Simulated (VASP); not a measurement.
A run of VASP 6.6.1:

The input INCAR:

```
ALGO = Normal
EDIFF = 1E-7
ENCUT = 520
GGA = PE
ISIF = 2
ISMEAR = -1
LASPH = True
LCHARG = False
LREAL = False
LWAVE = False
NBANDS = 20
NELM = 60
PREC = Accurate
SIGMA = 0.05
```

Contents of KPOINTS:

```
k-points
0
Gamma
  10 10 6
```

File POSCAR:

```
TiNb
1.0
    1.6410044300     -2.3180454500      0.0000000000
    1.6410044300      2.3180454500      0.0000000000
    0.0000000000      0.0000000000      4.6459459700
Nb Ti
1 1
Direct
    0.0000000000      0.0000000000      0.0000000000
    0.5000000000      0.5000000000      0.5000000000
```

Potentials or basis: VASP PAW PBE potentials, release 64 (Nb_sv, Ti_sv).

Run with:

```bash
$ cat potpaw_PBE.64/Nb_sv/POTCAR potpaw_PBE.64/Ti_sv/POTCAR > POTCAR
$ mpirun -np 1 vasp_std > vasp.out
```

Hardware: 1 thread of AMD EPYC 9R45 96-Core Processor (Zen 5), on a shared host.

Question: Estimate the wall time of this run.

Answer: Run time: 51 s on 1 thread of AMD EPYC 9R45 96-Core Processor (Zen 5) (shared host), peak memory 0.19 GiB. Counts: scf iterations 16, k points 124.
